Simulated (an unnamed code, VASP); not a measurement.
**ZnO (zincite) in two plane-wave programs**

Wanted: the spread between two codes on one cell, functional and k mesh. The cell is taken from a series of runs on this material, whose earlier steps may have relaxed, scaled, displaced or heated it; both programs get it as it stands.

Program: the unnamed code. Level of theory: plane waves, with VASP 6.6.1 beside it; LDA. Results are calculated unless marked as measured.

## 1. Starting point

The structure is hexagonal, space group P6_3mc (No. 186). The conventional cell has a = 3.219 Å, b = 3.219 Å, c = 5.203 Å, α = 90.00°, β = 90.00°, γ = 120.00°. Nearest to Zn lie 4 O at 1.96 to 1.97 Å. O has 4 Zn at 1.96 to 1.97 Å nearest. Farther neighbours and most contacts between anions are not listed.

## 2. The unnamed code: zone-centre phonons, LDA

The unnamed code runs on its default PAW (the set named soft_2) files.

Second derivatives magnify differences that forces hide, and they need a tight electronic threshold.

input.yaml reads:

```yaml
crystal:
  lattice:
    - [3.2186234169, 0.0, 0.0]
    - [-1.6093117084, 2.7874096443, 0.0]
    - [0.0, 0.0, 5.2031496252]
  atoms:
    - { symbol: Zn, position: [0.3333333333, 0.6666666667, 0.5002538523] }
    - { symbol: Zn, position: [0.6666666667, 0.3333333333, 0.0002538523] }
    - { symbol: O, position: [0.6666666667, 0.3333333333, 0.3787561477] }
    - { symbol: O, position: [0.3333333333, 0.6666666667, 0.8787561477] }
kpoints:
  mp_grid: { grid: [9, 9, 6] }
hamiltonian:
  xc: lda
scf:
  occupations: { method: fixed }
output:
  eigenvalues: true
phonons:
  method: dfpt
  dielectric: true
  rigid_motions: translations
  qmesh: [3, 3, 2]
  temperatures: { t_max: 1000, t_step: 50 }
  qpath:
    path:
      - [[0.0, 0.0, 0.0], [0.5, 0.0, 0.0], [0.33333333, 0.33333333, 0.0], [0.0, 0.0, 0.0], [0.0, 0.0, 0.5], [0.5, 0.0, 0.5], [0.33333333, 0.33333333, 0.5], [0.0, 0.0, 0.5]]
      - [[0.5, 0.0, 0.5], [0.5, 0.0, 0.0]]
      - [[0.33333333, 0.33333333, 0.5], [0.33333333, 0.33333333, 0.0]]
    npoints: 10
```

Command:

```console
> dft run input.yaml --threads 4 --pin off --max-ram 8192MiB --backend cpu --events-out ev --progress --plain --runs-dir out
```

Numbers of over 12 decimals in the logs are rounded to 6 here.

The log of the run:

```text
Warning: phonons: the dynamical matrix that this run interpolates holds no multipole term above the dipole-dipole one, and a site of this crystal is no centre of inversion, so its interpolated transverse optical and acoustic branches and sound speeds can stay off near Gamma, and the density of states and the thermodynamics with them. What a run solves at a wave vector of phonons.qpoints, Gamma apart, where the deck admits one, is free of this, and under fd what a larger phonons.supercell samples
Engine: dft, aarch64-unknown-linux-gnu
Pseudopotentials: kind: paw
Pseudopotential: Zn, paw, valence charge 12, recommended cutoff 420 eV (normal), Zn.paw
Pseudopotential: O, paw, valence charge 6, recommended cutoff 420 eV (normal), O.paw
Functional definition: SPW92
  exchange = slater_x
  correlation = pw_c
Crystal: 4 atoms, lattice volume = 46.681 Å³
Basis set: ecut = 420 eV, 941 PW (Γ), exchange–correlation on 48×48×72 points (8 copies of the dense FFT grid, shifted against one another)
Bands: 22, of which v1, the nominal top of the filled ones, is band 18 counted from 1 (17 counted from 0)
Symmetry: 12 space group operations
k-points: 140 of 486 (irreducible under 2 space group operations, time reversal used)
Non-local potential: Zn, projectors of the file, l = 0: 2, l = 1: 2, l = 2: 3, l = 3: 1
Non-local potential: O, projectors of the file, l = 0: 2, l = 1: 2, l = 2: 1
PAW form: soft (Blöchl's): semilocal exchange-correlation on the pseudo side does not see the compensation charge
PAW frozen core: Zn, regenerated for the run's functional, and the local potential with it (the file was generated under x = pbe(κ = 0.804, μ = 0.219515), c = pbe(β = 0.066725))
PAW frozen core: O, regenerated for the run's functional, and the local potential with it (the file was generated under x = pbe(κ = 0.804, μ = 0.219515), c = pbe(β = 0.066725))
PAW one-centre angular grid: Zn, 590 points (default); XC on 64 Gauss nodes
PAW one-centre angular grid: O, 110 points (default); XC on 64 Gauss nodes
Initial density: superposition of atomic densities (neutral atoms: chi_scale 0, normalization atom), corrected by the library's trained network
Initial wavefunctions: pseudopotential atomic-orbital guess
Functional: x = slater, c = lda
SCF iter   1: F=—  HF=-7603.956573 eV  |F-HF|=—  |Δ(HF+E_count)|=         —  Δρ=1.86e-2  dr2=1.37e-1  ethr=1.77e-3  ⟨swp⟩=5.0  Hψ=11989  notcnv=0  defer=260
preconditioner: auto → Resta (q_TF=auto, 2.613 Å⁻¹)  ε∞=7.7  [insulator: Δε(μ)=0.576 eV  Ē_g=12.637 eV  n_scr=22 (ndim 8)  ℏωp=32.6 eV  f_vac=0.032  ε∞_Penn≈7.7]
SCF iter   2: F=—  HF=-7603.921308 eV  |F-HF|=—  |Δ(HF+E_count)|=   3.53e-2  Δρ=3.79e-3  dr2=2.62e-3  ethr=3.80e-4  ⟨swp⟩=3.0  Hψ=7002  notcnv=0  defer=276
SCF iter   3: F=—  HF=-7603.920580 eV  |F-HF|=—  |Δ(HF+E_count)|=   7.29e-4  Δρ=2.09e-3  dr2=1.15e-3  ethr=7.27e-6  ⟨swp⟩=2.0  Hψ=3417  notcnv=0  defer=277
SCF iter   4: F=—  HF=-7603.920252 eV  |F-HF|=—  |Δ(HF+E_count)|=   3.28e-4  Δρ=6.24e-4  dr2=1.01e-4  ethr=3.19e-6  ⟨swp⟩=2.1  Hψ=4938  notcnv=0  defer=277
SCF iter   5: F=—  HF=-7603.920198 eV  |F-HF|=—  |Δ(HF+E_count)|=   5.42e-5  Δρ=1.84e-4  dr2=1.27e-5  ethr=2.79e-7  ⟨swp⟩=2.0  Hψ=5382  notcnv=0  defer=63
SCF iter   6: F=—  HF=-7603.920204 eV  |F-HF|=—  |Δ(HF+E_count)|=   5.62e-6  Δρ=2.37e-5  dr2=2.57e-7  ethr=3.53e-8  ⟨swp⟩=2.1  Hψ=5344  notcnv=0
SCF iter   7: F=—  HF=-7603.920204 eV  |F-HF|=—  |Δ(HF+E_count)|=   2.98e-7  Δρ=8.39e-6  dr2=3.33e-8  ethr=7.13e-10  ⟨swp⟩=2.0  Hψ=5311  notcnv=0
SCF iter   8: F=—  HF=-7603.920204 eV  |F-HF|=—  |Δ(HF+E_count)|=   1.73e-8  Δρ=2.14e-6  dr2=2.82e-9  ethr=9.25e-11  ⟨swp⟩=1.7  Hψ=4359  notcnv=0
SCF iter   9: F=—  HF=-7603.920204 eV  |F-HF|=—  |Δ(HF+E_count)|=  5.36e-10  Δρ=6.34e-7  dr2=1.29e-10  ethr=7.82e-12  ⟨swp⟩=2.0  Hψ=5319  notcnv=0
SCF iter  10: F=-7603.920204 eV  HF=-7603.920204 eV  |F-HF|=1.82e-12  |Δ(HF+E_count)|=  3.64e-11  Δρ=9.13e-8  dr2=4.78e-12  ethr=1.00e-12  ⟨swp⟩=5.1  Hψ=13838  notcnv=0
SCF 1 converged in 10 iterations: F = -7603.920204 eV  dr2 = 4.78e-12
  greatest PAW one-centre occupation: 0.987 electrons in one spin orbital (limit 2), on the Zn atom at site 0 (counted from 0), in its partial waves of l = 2
NSCF: frozen V_eff on 4 k-points
DFPT response loops at Γ: preconditioner auto → Resta (q_TF=auto, 2.613 Å⁻¹)  ε∞=8.9 (no band partly filled); β = 1.00, the filter's whole step (`scf.mixing.beta` (0.50) is not read by the response loops at its default; to damp them type it under 1.00, their step now; it binds the ground state too); Broyden in place of MSR1
── the response to a field inside a basis, on 12×12×8 k-points: an SCF that follows is theirs, and a resumed run solves both again ──
Bands: 19, of which v1, the nominal top of the filled ones, is band 18 counted from 1 (17 counted from 0)
k-points: 168
Initial density: handed on by an earlier stage of this run
[...]
SCF iter   4: F=—  HF=-7603.928764 eV  |F-HF|=—  |Δ(HF+E_count)|=   1.82e-6  Δρ=3.49e-5  dr2=3.22e-7  ethr=4.34e-9
SCF iter   5: F=-7603.928764 eV  HF=-7603.928764 eV  |F-HF|=3.16e-8  |Δ(HF+E_count)|=   1.71e-7  Δρ=7.64e-6  dr2=7.89e-9  ethr=8.95e-10
SCF 1 converged in 5 iterations: F = -7603.928764 eV  dr2 = 7.89e-9
[...]
E_vxc        = -290.945331  (∫ρ·V_xc dr)
  E_paw        = -3814.795751  (= ΣΔE_a)
  E_vpaw       = -883.015797  (= ΣTr[D̂ρ^β])
  E_aug_tail   = 0.004392  (compensation charges beyond the density's cutoff)
  E_ewald      = -2982.124756
  E_core_change = 3.308126  (= ΣΔE_core)
  E_smearing   = -0.000000  (= −TS)
  E_closure    = 0.000000  (closes the sum)
  Σ components = -7603.920204   (vs F -7603.920204, Δ=0.00e0)
--- Band table (eV; the first three rows and the last of 140) ---
  k-point 0: bands = [... 14 lower, 6.2481, 6.9750, 7.0719, 7.0719, 7.8266, 12.2525, 15.1701, 19.9105]
  k-point 1: bands = [... 14 lower, 6.3044, 6.4072, 7.0186, 7.0186, 8.4779, 12.0145, 15.3812, 19.9155]
  k-point 2: bands = [... 14 lower, 6.4570, 6.4570, 6.8698, 6.8698, 9.4778, 11.3791, 15.9963, 18.4117]
  k-point 139: bands = [... 14 lower, 5.0755, 5.0755, 5.7159, 5.7159, 13.0118, 13.0118, 15.9546, 15.9546]
--- Phonons (Γ-DFPT): 4 representative perturbations + reference, on 140 of 486 k-points (Σ response iterations 16) ---
  k mesh reduced under 2 symmetry operations, with k and −k counted as one. Each operation leaves every solved perturbation unchanged. A smaller set is not considered because the run solves the response to a homogeneous field
  ASR residual: 3.483e-5 → 0.000e0 eV/Å²; symmetrization residual: 9.684e-6 eV/Å²
  ASR residual per site (eV/Å²): 3.48e-5 3.48e-5 1.16e-5 1.16e-5
  Γ frequencies (cm⁻¹): 0.00 0.00 0.00 94.61 94.61 253.94 365.85 384.93 384.93 416.06 416.06 530.82
  ε∞ (high-frequency dielectric tensor):
        5.173665    -0.000000     0.000000
       -0.000000     5.173665    -0.000000
       -0.000000    -0.000000     5.227922
  ε⁰ (static dielectric tensor: ions relaxed, cell fixed):
       10.046310    -0.000000     0.000000
       -0.000000    10.046310     0.000000
        0.000000     0.000000    10.920080
  ε⁰ − ε∞ (ionic part):
        4.872646    -0.000000     0.000000
       -0.000000     4.872646     0.000000
        0.000000     0.000000     5.692158
  softest optical mode at Γ: 94.61 cm⁻¹; the repairs (sum rule, projections) moved no ω² at Γ by more than (1.47 cm⁻¹)²
  Born effective charges Z* (e; rows j = field, columns β = displacement):
    site 0:
         2.09806   -0.00000    0.00000
        -0.00000    2.09806   -0.00000
         0.00000   -0.00000    2.15523
    site 1:
         2.09806   -0.00000    0.00000
        -0.00000    2.09806    0.00000
         0.00000    0.00000    2.15523
    site 2:
        -2.09806    0.00000   -0.00000
         0.00000   -2.09806    0.00000
        -0.00000   -0.00000   -2.15523
    site 3:
        -2.09806    0.00000   -0.00000
         0.00000   -2.09806   -0.00000
         0.00000    0.00000   -2.15523
  Z* charge neutrality: 2.457e-3 e pre-enforcement
  solved inside a basis spanned on kpoints, on 12×12×8 k-points transformed towards the longest dipole: ε∞ is read to err by 1.7e-2, Z* by 1.3e-2 e (field_mesh: kpoints solves on kpoints); Z* is corrected for what the basis lacks
  optical modes at Γ without the LO–TO term, one row a degenerate level:
      ω (cm⁻¹)  modes    IR ((D/Å)²/amu)
         94.61      2             0.0000
        253.94      1             0.0000
        365.85      1            16.6745
[...]
optical modes at Γ + LO–TO along q̂ = [1.0000, 0.0000, 0.0000]:
      ω (cm⁻¹)  modes    IR ((D/Å)²/amu)
[...]
optical modes at Γ + LO–TO along q̂ = [0.0000, 1.0000, 0.0000]:
      ω (cm⁻¹)  modes    IR ((D/Å)²/amu)
[...]
530.82      1             0.0000
        536.39      1            15.8016
  optical modes at Γ + LO–TO along q̂ = [0.0000, 0.0000, 1.0000]:
      ω (cm⁻¹)  modes    IR ((D/Å)²/amu)
         94.61      2             0.0000
        253.94      1             0.0000
        384.93      2            31.6032
        416.06      2             0.0000
        528.75      1            16.6745
        530.82      1             0.0000
--- Phonons (arbitrary-q DFPT): 6 irreducible q on the 3×3×2 mesh ---
  q = [0.0000, 0.0000, 0.0000] (star 1, of the zone-centre solve; hermiticity 8.51e-7, symmetrization 4.58e-7): -0.00 0.00 0.00 94.61 94.61 253.94 365.85 384.93 384.93 416.06 416.06 530.82
  q = [0.0000, 0.0000, -0.5000] (star 1, 4 solved perturbations in 404 linear systems a pass and spin channel, the states on 140 of 486 k-point pairs; hermiticity 4.88e-6, symmetrization 1.51e-6): 71.49 71.49 71.49 71.49 182.45 182.45 400.60 400.60 400.60 400.60 535.19 535.19
  q = [0.0000, 0.3333, 0.0000] (star 6, 12 solved perturbations on 270 of 486 k-point pairs; hermiticity 2.10e-7, symmetrization 6.97e-7): 81.08 98.76 127.62 173.44 198.61 239.45 404.78 412.77 453.09 495.52 505.87 539.33
  q = [0.0000, 0.3333, -0.5000] (star 6, 12 solved perturbations on 270 of 486 k-point pairs; hermiticity 2.44e-7, symmetrization 4.58e-7): 110.39 110.39 117.46 117.46 235.57 235.57 433.97 433.97 440.83 440.83 532.80 532.80
  q = [0.3333, 0.3333, 0.0000] (star 2, 4 solved perturbations in 696 linear systems a pass and spin channel, the states on 252 of 486 k-point pairs; hermiticity 7.15e-7, symmetrization 4.96e-7): 141.97 144.28 144.28 179.33 227.65 227.65 453.58 453.58 467.23 505.61 505.61 511.60
  q = [0.3333, 0.3333, -0.5000] (star 2, 4 solved perturbations in 696 linear systems a pass and spin channel, the states on 252 of 486 k-point pairs; hermiticity 2.96e-5, symmetrization 3.03e-6): 102.52 102.52 163.97 163.97 249.62 249.62 428.99 428.99 491.40 491.40 517.31 517.31
  sum rule: each row above includes the acoustic sum rule's correction from the zone centre's row sums; it moved no ω² by more than (0.44 cm⁻¹)²
  mesh force constants: q→R imaginary residual 0.00e0; ASR residual 3.483e-5 → 0.000e0 eV/Å²; symmetrization residual 1.243e-14 eV/Å²
  interpolated dispersion: 94 rows × 12 modes
  density of states and harmonic sums: on the 24×24×12 q-mesh, interpolated from the force constants of a 3×3×2 supercell (with the dipole–dipole term)
  largest difference from the sums on the solved wave vectors: F 3.54e-2 eV, S 4.99e-5 and C_V 1.42e-5 eV/K
  zero-point energy: 0.231246 eV/cell   skipped modes (ω ≤ 0): 3   left out of the sums: 3.62e-5 of the cell's modes: C_V's classical limit lies that fraction below 3 k_B per atom; for a crystal, a wire or a layer, F and S can be off by more, and a phonons.interpolated_qmesh denser along its periods is the remedy for the sampling
[key lines of the parts left out:]
SCF converged after 10 iterations
Free energy (F): -7603.920204 eV
Fermi energy:    7.071861 eV
```

Wall time 4.1 min (4 threads of Arm Neoverse V2, shared host); peak memory 1.2 GiB.

The column dr2 measures how far the density is from self-consistency, as an energy; F and HF (Harris–Foulkes) agree once it is small.

[end of part 1 of 3]

[Lines on the potential files, build, host, timing and source positions are cut from VASP's logs without a mark.]

[Logs are printed without paths, hosts, clocks, repeated set-up lines and the standing remarks that a program may print on its own settings, such as how far it seeks lower states.]

[Hosts, paths, dates, database ids (printed as entryN), source tags and the programs' standing remarks are cut or masked in the printed files.]

[VASP runs that did not converge can be left out without a line of their own.]
